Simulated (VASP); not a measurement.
Here is a VASP 6.6.1 calculation.

File INCAR:

```
ALGO = Fast
EDIFF = 1E-8
ENCUT = 520
GGA = PE
ISIF = 2
ISMEAR = -1
LASPH = True
LCHARG = False
LEFG = True
LREAL = Auto
LWAVE = False
NBANDS = 98
NELECT = 160.0
NELM = 100
PREC = Accurate
SIGMA = 0.01
```

Contents of KPOINTS:

```
k-points
0
Gamma
  3 3 3
```

The input POSCAR:

```
Na16PS7
1.0
    0.0000000000      6.5470000000      6.5470000000
    6.5470000000      0.0000000000      6.5470000000
    6.5470000000      6.5470000000      0.0000000000
Na P S
16 1 7
Direct
    0.1250000000      0.1250000000      0.1250000000
    0.1250000000      0.1250000000      0.6250000000
    0.1250000000      0.6250000000      0.1250000000
    0.1250000000      0.6250000000      0.6250000000
    0.6250000000      0.1250000000      0.1250000000
    0.6250000000      0.1250000000      0.6250000000
    0.6250000000      0.6250000000      0.1250000000
    0.6250000000      0.6250000000      0.6250000000
    0.3750000000      0.3750000000      0.3750000000
    0.3750000000      0.3750000000      0.8750000000
    0.3750000000      0.8750000000      0.3750000000
    0.3750000000      0.8750000000      0.8750000000
    0.8750000000      0.3750000000      0.3750000000
    0.8750000000      0.3750000000      0.8750000000
    0.8750000000      0.8750000000      0.3750000000
    0.8750000000      0.8750000000      0.8750000000
    0.0000000000      0.0000000000      0.0000000000
    0.0000000000      0.0000000000      0.5000000000
    0.0000000000      0.5000000000      0.0000000000
    0.0000000000      0.5000000000      0.5000000000
    0.5000000000      0.0000000000      0.0000000000
    0.5000000000      0.0000000000      0.5000000000
    0.5000000000      0.5000000000      0.0000000000
    0.5000000000      0.5000000000      0.5000000000
```

Potentials or basis: VASP PAW PBE potentials, release 64 (Na_pv, P, S).

The run is started by

```console
$ cat potpaw_PBE.64/Na_pv/POTCAR potpaw_PBE.64/P/POTCAR potpaw_PBE.64/S/POTCAR > POTCAR
$ mpirun -np 1 vasp_std > vasp.out
```

What does it give for the largest force?

0.227 eV/Å.

Estimate the band gap on the k mesh.

0.81 eV, direct.

Electric field gradients, principal values (V/Å²):
| atom | Vxx | Vyy | Vzz |
| --- | --- | --- | --- |
| 1 Na | 2.668 | 2.668 | -5.335 |
| 2 Na | 2.660 | 2.668 | -5.327 |
| 3 Na | 2.660 | 2.668 | -5.327 |
| 4 Na | -0.452 | -0.460 | 0.913 |
| 5 Na | 2.660 | 2.668 | -5.327 |
| 6 Na | -0.452 | -0.460 | 0.913 |
| 7 Na | -0.452 | -0.460 | 0.913 |
| 8 Na | -0.452 | -0.452 | 0.905 |
| 9 Na | -0.452 | -0.452 | 0.905 |
| 10 Na | -0.452 | -0.460 | 0.913 |
| 11 Na | -0.452 | -0.460 | 0.913 |
| 12 Na | 2.660 | 2.668 | -5.327 |
| 13 Na | -0.452 | -0.460 | 0.913 |
| 14 Na | 2.660 | 2.668 | -5.327 |
| 15 Na | 2.660 | 2.668 | -5.327 |
| 16 Na | 2.668 | 2.668 | -5.335 |
| 17 P | 0.000 | 0.000 | -0.001 |
| 18 S | 9.526 | 9.855 | -19.381 |
| 19 S | 9.526 | 9.855 | -19.381 |
| 20 S | 9.526 | 9.854 | -19.380 |
| 21 S | 9.526 | 9.855 | -19.381 |
| 22 S | 9.526 | 9.854 | -19.380 |
| 23 S | 9.526 | 9.854 | -19.380 |
| 24 S | -0.001 | 0.001 | 0.001 |

Caveat: the cell carries a net charge on a neutralising background, which shifts energy and pressure; the cell is charged against a uniform background, so pressure and absolute levels hang on convention.

Run time: the VASP run behind this (24 atoms in its input) needed 9.1 min of wall time on one MPI rank of Intel Xeon Platinum 8559C (Emerald Rapids). The host was shared with other jobs.
